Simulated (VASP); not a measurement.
# CmBi (Fm-3m) in VASP: single point with PBE

Aim: the single point of CmBi with PBE.

Everything below comes from runs of VASP 6.6.1. Logs are shortened: lines on timing, memory, paths and dates and some standing lists are left out, and cuts for length are marked.

## 1. Starting point

The structure is cubic, space group Fm-3m (No. 225). Conventional cell: a = 6.328 Å, b = 6.328 Å, c = 6.328 Å, α = 90.00°, β = 90.00°, γ = 90.00°. Cm (site symmetry m-3m) has 6 Bi at 3.16 Å as nearest neighbours. Bi (site symmetry m-3m) has 6 Cm at 3.16 Å as nearest neighbours.

## 2. Single point, PBE, collinear spin, typed start

INCAR

```
PREC = Accurate
ENCUT = 520
EDIFF = 1E-6
ISMEAR = -1
SIGMA = 0.1
LREAL = F
LASPH = T
NELM = 150
ALGO = Normal
ISIF = 2
LWAVE = F
LCHARG = T
ISPIN = 2
MAGMOM = 7.7 -7.7 0 0
LORBIT = 11
LMAXMIX = 6
GGA = PE
LVHAR = T
NBANDS = 45
KPAR = 4
```

KPOINTS

```
Automatic mesh
0
Gamma
  12 12 6
```

POSCAR

```
CmBi
1.0
    0.0000000000      3.1640000000      3.1640000000
    3.1640000000      0.0000000000      3.1640000000
    6.3280000000      6.3280000000      0.0000000000
Cm Bi
2 2
Direct
    0.5000000000      0.5000000000      0.2500000000
    0.5000000000      0.5000000000      0.7500000000
    0.0000000000      0.0000000000      0.0000000000
    0.0000000000      0.0000000000      0.5000000000
```

Potentials or basis: VASP PAW PBE potentials, release 64 (Cm, Bi_d).

The run is started by

```bash
$ cat potpaw_PBE.64/Cm/POTCAR potpaw_PBE.64/Bi_d/POTCAR > POTCAR
$ mpirun -np 4 vasp_std > vasp.out
```

OUTCAR:

```text
PREC = Accurate
   ENCUT = 520
   EDIFF = 1E-6
   ISMEAR = -1
   LREAL = F
   LASPH = T
   NELM = 150
   ISIF = 2
   ISPIN = 2
   LORBIT = 11
   GGA = PE

 ion  position               nearest neighbor table
   1  0.500  0.500  0.250-   3 3.16   3 3.16   4 3.16   3 3.16   4 3.16   4 3.16
   2  0.500  0.500  0.750-   4 3.16   3 3.16   4 3.16   3 3.16   4 3.16   3 3.16
   3  0.000  0.000  0.000-   2 3.16   1 3.16   2 3.16   1 3.16   2 3.16   1 3.16
   4  0.000  0.000  0.500-   1 3.16   1 3.16   2 3.16   1 3.16   2 3.16   2 3.16

  LATTYP: Found a trigonal (rhomboedric) cell.
 ALAT       =     7.7501855462
 COS(alpha) =     0.8333333333

  Lattice vectors:

 A1 = (   6.3280000000,   3.1640000000,  -3.1640000000)
 A2 = (   3.1640000000,   3.1640000000,  -6.3280000000)
 A3 = (   3.1640000000,   6.3280000000,  -3.1640000000)

Analysis of symmetry for initial positions (statically):
=====================================================================
 Subroutine PRICEL returns following result:

  LATTYP: Found a face centered cubic cell.
 ALAT       =     6.3280000000

  Lattice vectors:

 A1 = (   0.0000000000,   3.1640000000,   3.1640000000)
 A2 = (   3.1640000000,   0.0000000000,   3.1640000000)
 A3 = (   3.1640000000,   3.1640000000,   0.0000000000)

   2 primitive cells build up your supercell.

 Routine SETGRP: Setting up the symmetry group for a
 trigonal (rhombohedral) supercell.

 Subroutine GETGRP returns: Found 12 space group operations
 (whereof 12 operations were pure point group operations)
 out of a pool of 12 trial point group operations.

The static configuration has the point symmetry D_3d.

Analysis of symmetry for dynamics (positions and initial velocities):
=====================================================================
 Subroutine PRICEL returns following result:

  LATTYP: Found a face centered cubic cell.
 ALAT       =     6.3280000000

  Lattice vectors:

 A1 = (   0.0000000000,   3.1640000000,   3.1640000000)
 A2 = (   3.1640000000,   0.0000000000,   3.1640000000)
 A3 = (   3.1640000000,   3.1640000000,   0.0000000000)

   2 primitive cells build up your supercell.

 Routine SETGRP: Setting up the symmetry group for a
 trigonal (rhombohedral) supercell.

 Subroutine GETGRP returns: Found 12 space group operations
 (whereof 12 operations were pure point group operations)
 out of a pool of 12 trial point group operations.

The dynamic configuration has the point symmetry D_3d.

Analysis of structural, dynamic, and magnetic symmetry:
=====================================================================
 Subroutine PRICEL returns following result:

  LATTYP: Found a face centered cubic cell.
 ALAT       =     6.3280000000

  Lattice vectors:

 A1 = (   0.0000000000,   3.1640000000,   3.1640000000)
 A2 = (   3.1640000000,   0.0000000000,   3.1640000000)
 A3 = (   3.1640000000,   3.1640000000,   0.0000000000)

   2 primitive cells build up your supercell.

 Routine SETGRP: Setting up the symmetry group for a
 trigonal (rhombohedral) supercell.

 Subroutine GETGRP returns: Found 12 space group operations
 (whereof 12 operations were pure point group operations)
 out of a pool of 12 trial point group operations.

The overall configuration has the point symmetry D_3d.

 Subroutine INISYM returns: Found 12 space group operations
 (whereof 12 operations are pure point group operations),
 and found     2 'primitive' translations

----------------------------------------------------------------------------------------

                                     Primitive cell

  volume of cell :      63.3489

  direct lattice vectors                    reciprocal lattice vectors
     0.000000000  3.164000000  3.164000000    -0.158027813  0.158027813  0.158027813
     3.164000000  0.000000000  3.164000000     0.158027813 -0.158027813  0.158027813
     3.164000000  3.164000000  0.000000000     0.158027813  0.158027813 -0.158027813

  length of vectors
     4.474571711  4.474571711  4.474571711     0.273712201  0.273712201  0.273712201

  position of ions in fractional coordinates (direct lattice)
     0.500000000  0.500000000  0.500000000
     0.000000000  0.000000000  0.000000000

  ion indices of the primitive-cell ions
   primitive index   ion index
                 1           1
                 2           3

----------------------------------------------------------------------------------------

 KPOINTS: Automatic mesh

Automatic generation of k-mesh.
 Grid dimensions read from file:
 generate k-points for:   12   12    6

 Generating k-lattice:

  Cartesian coordinates                     Fractional coordinates (reciprocal lattice)
    -0.013168984  0.013168984  0.013168984     0.083333333  0.000000000  0.000000000
     0.013168984 -0.013168984  0.013168984     0.000000000  0.083333333  0.000000000
     0.013168984  0.013168984 -0.013168984     0.000000000  0.000000000  0.166666667

  Length of vectors
     0.022809350  0.022809350  0.022809350

  Shift w.r.t. Gamma in fractional coordinates (k-lattice)
     0.000000000  0.000000000  0.000000000

 -----------------------------------------------------------------------------
|                                                                             |
|           W    W    AA    RRRRR   N    N  II  N    N   GGGG   !!!           |
|           W    W   A  A   R    R  NN   N  II  NN   N  G    G  !!!           |
|           W    W  A    A  R    R  N N  N  II  N N  N  G       !!!           |
|           W WW W  AAAAAA  RRRRR   N  N N  II  N  N N  G  GGG   !            |
|           WW  WW  A    A  R   R   N   NN  II  N   NN  G    G                |
|           W    W  A    A  R    R  N    N  II  N    N   GGGG   !!!           |
|                                                                             |
|     Your reciprocal lattice and k-lattice belong to different lattice       |
|     classes:                                                                |
|                                                                             |
|        The reciprocal lattice is rhombohedral (trigonal),                   |
|        whereas your k-lattice is body-centered cubic.                       |
|                                                                             |
|     Results are often still useful ...                                      |
|                                                                             |
 -----------------------------------------------------------------------------

 Subroutine IBZKPT returns following result:
 ===========================================

 Found     98 irreducible k-points:

 Following reciprocal coordinates:
            Coordinates               Weight
  0.000000  0.000000  0.000000      1.000000
  0.083333  0.000000  0.000000      6.000000
  0.166667  0.000000  0.000000      6.000000
  0.250000  0.000000  0.000000      6.000000
  0.333333  0.000000  0.000000      6.000000
  0.416667  0.000000  0.000000      6.000000
[... 16 lines left out ...]
  0.500000  0.166667  0.000000     12.000000
 -0.416667  0.166667  0.000000     12.000000
 [... further k-points ...]
   k-points           NKPTS =     98   k-points in BZ     NKDIM =     98   number of bands    NBANDS=     45
   number of dos      NEDOS =    301   number of ions     NIONS =      4
   total plane-waves  NPLWV =  90720
   dimension x,y,z NGX =    36 NGY =   36 NGZ =   70
   dimension x,y,z NGXF=    72 NGYF=   72 NGZF=  140
   ions per type =               2   2
   NGX,Y,Z   is equivalent  to a cutoff of  13.38, 13.38, 13.00 a.u.
   NGXF,Y,Z  is equivalent  to a cutoff of  26.75, 26.75, 26.01 a.u.
 SYSTEM =  unknown system
   PREC   = accura    normal or accurate (medium, high low for compatibility)
   ISTART =      0    job   : 0-new  1-cont  2-samecut
   ICHARG =      2    charge: 1-file 2-atom 10-const
   ISPIN  =      2    spin polarized calculation?
   LNONCOLLINEAR =      F non collinear calculations
   LSORBIT =      F    spin-orbit coupling
   LASPH  =      T    aspherical Exc in radial PAW
   ENCUT  =  520.0 eV  38.22 Ry    6.18 a.u.   8.32  8.32 16.64*2*pi/ulx,y,z
   NELM   =    150;   NELMIN=  2; NELMDL= -5     # of ELM steps
   EDIFF  = 0.1E-05   stopping-criterion for ELM
   LREAL  =      F    real-space projection
   EDIFFG = 0.1E-04   stopping-criterion for IOM
   NSW    =      0    number of steps for IOM
   IBRION =     -1    ionic relax: 0-MD 1-quasi-New 2-CG
   NFREE  =      0    steps in history (QN), initial steepest desc. (CG)
   ISIF   =      2    stress and relaxation
   ISYM   =      2    0-nonsym 1-usesym 2-fastsym
   POTIM  = 0.5000    time-step for ionic-motion
   TEBEG  =    0.0;   TEEND  =   0.0 temperature during run
   PSTRESS=    0.0 pullay stress
   NELECT =      66.0000    total number of electrons
   NUPDOWN=      -1.0000    fix difference up-down
   EMIN   =  10.00;   EMAX   =-10.00  energy-range for DOS
   EFERMI =   0.00;   METHOD = LEGACY
   ISMEAR =    -1;   SIGMA  =   0.10  broadening in eV -4-tet -1-fermi 0-gaus
   EFERMI_NEDOS =   21; number of points for ismear=-14 and -15
   IALGO  =     38    algorithm
   IMIX   =      4    mixing-type and parameters
     AMIX     =   0.40;   BMIX     =  1.00
     AMIX_MAG =   1.60;   BMIX_MAG =  1.00
  volume/ion in A,a.u.               =      31.67       213.75
  Fermi-wavevector in a.u.,A,eV,Ry     =   1.317244  2.489231 23.607913  1.735133
  Thomas-Fermi vector in A             =   2.447299
   LORBIT       =     11    0 simple, 1 ext, 2 COOP (PROOUT), +10 PAW based schemes
   GGA     = PE    functional components
   LHFCALC =     F    Hartree Fock is set to
   AEXX    =    0.0000 exact exchange contribution
   IVDW    =     0    specifies the selected vdW correction
   LEPSILON=     F    determine dielectric tensor
   LRPA    =     F    only Hartree local field effects (RPA)
 spin polarized calculation
  energy-cutoff  :      520.00
  volume of cell :      126.70
 maximum number of plane-waves:      3441
 NGX is ok and might be reduce to    36
   NGX = 17   NGY = 17   NGZ = 33

 number of electron      66.0000004 magnetization      -0.0000000

 number of electron      66.0000004 magnetization       0.0000000

 Free energy of the ion-electron system (eV)
  ---------------------------------------------------
  ext. energy  EPLUGINS =         0.00000000
  ---------------------------------------------------
  free energy    TOTEN  =       -46.00944813 eV

  energy without entropy =      -45.97863550  energy(sigma->0) =      -45.99404181

 E-fermi :   8.1038     XC(G=0): -10.3514

 val. band max:        8.1021316413   @ k =   0.5000   0.0000   0.1667
 cond. band min:       8.1132064671   @ k =   0.4167   0.0000   0.0000
 fundamental gap:      0.0110748259
 Fermi energy:         8.1037607254

 spin component 1

 k-point     1 :       0.0000    0.0000    0.0000
  band No.  band energies     occupation
      1     -44.0331      1.00000
      2     -40.3183      1.00000
      3     -14.1649      1.00000
      4     -14.1649      1.00000
      5     -13.9866      1.00000
      6     -13.8263      1.00000
[... 37 lines left out ...]
     44      10.3709      0.00000
     45      10.4787      0.00000
[... 1063 lines left out ...]
      5     -14.0550      1.00000
      6     -13.8394      1.00000
[... 37 lines left out ...]
     44      11.3287      0.00000
     45      11.4518      0.00000

 [... further k-points ...]

 spin component 2

 k-point     1 :       0.0000    0.0000    0.0000
  band No.  band energies     occupation
      1     -44.0331      1.00000
      2     -40.3183      1.00000
      3     -14.1649      1.00000
      4     -14.1649      1.00000
      5     -13.9866      1.00000
      6     -13.8263      1.00000
[... 37 lines left out ...]
     44      10.3709      0.00000
     45      10.4787      0.00000
[... 1063 lines left out ...]
      5     -14.0550      1.00000
      6     -13.8394      1.00000
[... 37 lines left out ...]
     44      11.3287      0.00000
     45      11.4518      0.00000

 [... further k-points ...]
[... 5 lines left out ...]
  --------------------------------------------------------------------------------------
  -------------------------------------------------------------------------------------
  Total        2.4748607      2.4748607      2.4748607      0.0562728     -0.0562728     -0.0562728
  in kB       31.2962227     31.2962227     31.2962227      0.7116061     -0.7116061     -0.7116061
  external PRESSURE =      31.2962227 kB  Pullay stress =       0.0000000 kB

 VOLUME and BASIS-vectors are now :
 -----------------------------------------------------------------------------
  energy-cutoff  :      520.00
  volume of cell :      126.70
      direct lattice vectors                 reciprocal lattice vectors
     0.000000000  3.164000000  3.164000000    -0.158027813  0.158027813  0.158027813
     3.164000000  0.000000000  3.164000000     0.158027813 -0.158027813  0.158027813
     6.328000000  6.328000000  0.000000000     0.079013906  0.079013906 -0.079013906

 POSITION                                       TOTAL-FORCE (eV/Angst)
 -----------------------------------------------------------------------------------
      3.16400      3.16400      3.16400        -0.000000     -0.000000      0.000000
      6.32800      6.32800      3.16400         0.000000      0.000000     -0.000000
      0.00000      0.00000      0.00000         0.000000     -0.000000     -0.000000
      3.16400      3.16400      0.00000        -0.000000     -0.000000     -0.000000
 -----------------------------------------------------------------------------------
    total drift:                                0.000000      0.000000      0.000000

  FREE ENERGIE OF THE ION-ELECTRON SYSTEM (eV)
  ---------------------------------------------------
  free  energy   TOTEN  =       -46.0094481259 eV

  energy  without entropy=      -45.9786355031  energy(sigma->0) =      -45.99404181

 total charge

# of ion       s       p       d       f       tot
--------------------------------------------------
    1        2.160   6.253   0.705   7.024  16.141
    2        2.160   6.253   0.705   7.024  16.141
    3        1.435   1.759   9.888   0.000  13.082
    4        1.435   1.759   9.888   0.000  13.082
--------------------------------------------------
tot          7.189  16.025  21.185  14.047  58.446

 magnetization (x)

# of ion       s       p       d       f       tot
--------------------------------------------------
    1        0.030  -0.100   0.154   6.665   6.750
    2       -0.030   0.100  -0.154  -6.665  -6.750
    3        0.000   0.000   0.000   0.000   0.000
    4        0.000   0.000   0.000   0.000   0.000
--------------------------------------------------
tot          0.000   0.000   0.000   0.000   0.000
```

Wall time 16 min (4 MPI ranks of Intel Xeon Platinum 8375C at 2.90GHz (Ice Lake), shared host); peak memory 0.98 GiB.

What came out:

```yaml
Free_energy: -46.0094 eV
Pressure: 3.1 GPa
Band_gap_on_the_k_mesh: none (metal or under the smearing width)
Net_moment: 0.00 μB per cell
Site_moments: Cm +6.75, -6.75; Bi +0.00 μB
Valence_electrons_inside_the_program's_atomic_spheres: Cm 16.14; Bi 13.08
```

Caveat: the magnetic or orbital state may not be the lowest; spin-orbit coupling is left out, which moves the levels of the heavy elements.
